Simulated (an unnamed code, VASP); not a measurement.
# GaP in two plane-wave programs, part 2 of 2

One calculation is typed for both programs; each brings its own data sets. How far apart do they land? The cell is taken from a series of runs on this material, whose earlier steps may have relaxed, scaled, displaced or heated it; both programs get it as it stands.

VASP 6.6.1 and the unnamed code.

So far: The structure; the unnamed code: zone-centre phonons, PBE, pair 1; VASP: zone-centre phonons, PBE, pair 1; Side by side.

### 5. VASP: zone-centre phonons, PBE, pair 2

Level of this step: PBE; plane waves and PAW (P, Ga_d) (VASP).

Second derivatives magnify differences that forces hide, and they need a tight electronic threshold. The cell compared in this pair holds 41.50 Å³, against 41.26 Å³ for the pair before.

Contents of INCAR:

```
SYSTEM = GaP
PREC = Accurate
ENCUT = 500
EDIFF = 1E-08
NELM = 120
ISMEAR = 0
SIGMA = 0.01
LREAL = .FALSE.
ALGO = Normal
GGA = PE
NBANDS = 15
LORBIT = 11
LWAVE = .FALSE.
LCHARG = .FALSE.
ISIF = 2
IBRION = 8
LASPH = .TRUE.
GGA_COMPAT = .FALSE.
EFERMI = MIDGAP
KPAR = 2
```

Contents of POSCAR:

```
GaP
1.0
   -0.0140692958      2.7397966320      2.7646493815
    2.7397966320     -0.0140692958      2.7646493815
    2.7257273362      2.7257273362      0.0000000000
P Ga
1 1
Direct
    0.7493246417      0.7493246417      0.7506753583
    0.0006753583      0.0006753583      0.9993246417
```

Contents of KPOINTS:

```
Automatic mesh
0
Gamma
12 12 12
0 0 0
```

Potentials, in the order of the species: P and Ga_d (PBE family, release 64).

Started as:

```sh
$ mpirun -np 2 vasp_std
```

Numbers of over 12 decimals in the logs are rounded to 6 here.

The log of the run:

```text
[... set-up lines as in an earlier step ...]
 entering main loop
       N       E                     dE             d eps       ncg     rms          rms(c)
DAV:   1     0.797164808717E+02    0.79716E+02   -0.89082E+03  8630   0.167E+03
DAV:   2    -0.319186886918E+01   -0.82908E+02   -0.79113E+02  9513   0.313E+02
DAV:   3    -0.928591387084E+01   -0.60940E+01   -0.60715E+01 10654   0.679E+01
DAV:   4    -0.938570231162E+01   -0.99788E-01   -0.99757E-01 10445   0.947E+00
[...]
DAV:  12    -0.912612961401E+01    0.39689E-06   -0.32634E-06 10904   0.249E-02    0.258E-03
DAV:  13    -0.912612996088E+01   -0.34687E-06   -0.97535E-07 10381   0.855E-03    0.180E-03
DAV:  14    -0.912612995825E+01    0.26275E-08   -0.38955E-08 10970   0.191E-03
   1 F= -.91261300E+01 E0= -.91261300E+01  d E =0.000000E+00
 Linear response reoptimize wavefunctions to high precision
DAV:   1    -0.912612995895E+01   -0.69485E-09   -0.35424E-09 10483   0.444E-04
DAV:   2    -0.912612995895E+01   -0.54570E-11   -0.16262E-10  6664   0.977E-05
 Linear response DOF=           4
 Linear response progress:
[...]
RMM:  11    -0.162851817736E+00   -0.18193E-07   -0.10681E-08 54598   0.245E-04    0.579E-06
RMM:  12    -0.162851797815E+00    0.19921E-07    0.13044E-08 56275   0.125E-04    0.196E-06
RMM:  13    -0.162851797699E+00    0.11602E-09    0.80086E-09 55790   0.679E-05    0.181E-06
 first order change of Fermi-energy   0.40269E-05
 force on displaced ion       2 direction 1 :  -9.441  -0.109   0.000
 Linear response progress:
  Degree of freedom:   4/  4
       N       E                     dE             d eps       ncg     rms          rms(c)
RMM:   1    -0.164219074395E+00   -0.16422E+00    0.75375E-02 10595   0.801E+00
RMM:   2    -0.162798879307E+00    0.14202E-02   -0.25170E-02 16144   0.138E+00    0.516E-02
RMM:   3    -0.163113540052E+00   -0.31466E-03   -0.35392E-03 17007   0.408E-01    0.393E-02
RMM:   4    -0.162924825663E+00    0.18871E-03   -0.10644E-03 17592   0.156E-01    0.128E-02
[...]
RMM:  11    -0.162918735141E+00   -0.66594E-07   -0.81772E-09 17694   0.239E-04    0.509E-06
RMM:  12    -0.162918721389E+00    0.13751E-07   -0.14227E-08 17696   0.120E-04    0.250E-06
RMM:  13    -0.162918726948E+00   -0.55586E-08   -0.59074E-09 17652   0.642E-05    0.150E-06
 first order change of Fermi-energy   0.90051E+00
 force on displaced ion       2 direction 3 :  -0.000  -0.000  -9.434
 Linear response finished
```

Parts of OUTCAR (step 5):

```text
  Total        0.1641244      0.1641244     -0.0106863      0.1743786      0.0000000      0.0000000
  in kB        6.3356089      6.3356089     -0.4125180      6.7314472      0.0000000      0.0000000
  external PRESSURE =       4.0862332 kB  Pullay stress =       0.0000000 kB

 POSITION                                       TOTAL-FORCE (eV/Angst)
 -----------------------------------------------------------------------------------
      4.08859      4.08859      4.14324         0.000000      0.000000      0.000668
      2.72573      2.72573      0.00373        -0.000000     -0.000000     -0.000668
 -----------------------------------------------------------------------------------
    total drift:                               -0.000000     -0.000000      0.000170

[... 1 part as in an earlier step ...]

[... 1 further part left out ...]
```

### 6. The unnamed code: zone-centre phonons, PBE, pair 2

The same cell, functional and mesh now go to the unnamed code, which takes its cutoff from its data sets.

The cell is taken from a series of runs on this material, whose earlier steps may have relaxed, scaled, displaced or heated it; both programs get it as it stands.

Contents of input.yaml:

```yaml
crystal:
  lattice:
    - [-0.0140692958, 2.739796632, 2.7646493815]
    - [2.739796632, -0.0140692958, 2.7646493815]
    - [2.7257273362, 2.7257273362, 0.0]
  atoms:
    - { symbol: P, position: [0.7493246417, 0.7493246417, 0.7506753583] }
    - { symbol: Ga, position: [0.0006753583, 0.0006753583, -0.0006753583] }
kpoints:
  mp_grid: { grid: [12, 12, 12] }
hamiltonian:
  xc: pbe
  pseudopotentials: { kind: paw, paw: { folder: soft_1 } }
scf:
  occupations: { method: fixed }
output:
  eigenvalues: true
phonons:
  method: dfpt
```

Started as:

```sh
$ dft run input.yaml --threads 4 --pin off --max-ram 10240MiB --backend cpu --events-out ev --progress --plain --runs-dir out
```

The log of the run:

```text
[...]
Crystal: 2 atoms, lattice volume = 41.505 Å³
Basis set: ecut = 420 eV, 853 PW (Γ), exchange–correlation on 54×54×54 points (8 copies of the dense FFT grid, shifted against one another)
Bands: 13, of which v1, the nominal top of the filled ones, is band 9 counted from 1 (8 counted from 0)
Symmetry: 4 space group operations
k-points: 476 of 1728 (irreducible under 2 space group operations, time reversal used)
[...]
k-point 1: bands = [... 5 lower, -5.4572, 5.8806, 6.6347, 6.6475, 8.8881, 10.7558, 10.8291, 10.8926]
  k-point 2: bands = [... 5 lower, -5.1979, 4.4239, 6.3857, 6.3870, 9.0285, 11.1362, 11.1985, 11.7439]
  k-point 475: bands = [... 5 lower, -2.7202, 0.0870, 4.1448, 4.2652, 8.4728, 8.6994, 17.1416, 17.1841]
[...]
ASR residual: 1.531e-4 → 0.000e0 eV/Å²; symmetrization residual: 1.396e-6 eV/Å²
  ASR residual per site (eV/Å²): 7.62e-5 1.53e-4
  Γ frequencies (cm⁻¹): 0.00 0.00 0.00 344.98 347.16 348.70
[...]
[key lines of the parts left out:]
SCF converged after 9 iterations
Free energy (F): -4539.563188 eV
Fermi energy:    6.815703 eV
```

The job ended after 30 s (4 threads of Arm Neoverse V1, shared host; peak memory 0.98 GiB).

### 7. Comparison

Both answers:

| quantity | unnamed code | VASP | difference |
| --- | --- | --- | --- |
| optical mode 1 (cm⁻¹) | 345.0 | 343.9 | +0.32 % |
| optical mode 2 (cm⁻¹) | 347.2 | 345.9 | +0.37 % |
| optical mode 3 (cm⁻¹) | 348.7 | 347.7 | +0.30 % |

Modes are paired by rising frequency, not by their patterns, so a pair may set unlike modes beside each other; they are those without the splitting of longitudinal modes.

### 8. Outcome

| Property | Result |
| --- | --- |
| r.m.s. difference of the optical zone-centre modes, each program's sorted by frequency (zone-centre phonons, PBE, pair 1) | 1.1 cm⁻¹ |
| r.m.s. difference of the optical zone-centre modes, each program's sorted by frequency (zone-centre phonons, PBE, pair 2) | 1.1 cm⁻¹ |

What this shows: The r.m.s. difference of the optical zone-centre modes, each program's sorted by frequency is 1.1 cm⁻¹ (zone-centre phonons, PBE, pair 1). How closely two codes agree says nothing of how well the functional describes the real material.

[Lines on the potential files, build, host, timing and source positions are cut from VASP's logs without a mark.]

[Logs are printed without paths, hosts, clocks, repeated set-up lines and the standing remarks that a program may print on its own settings, such as how far it seeks lower states.]

[Hosts, paths, dates, database ids (printed as entryN), source tags and the programs' standing remarks are cut or masked in the printed files.]

[VASP runs that did not converge can be left out without a line of their own.]
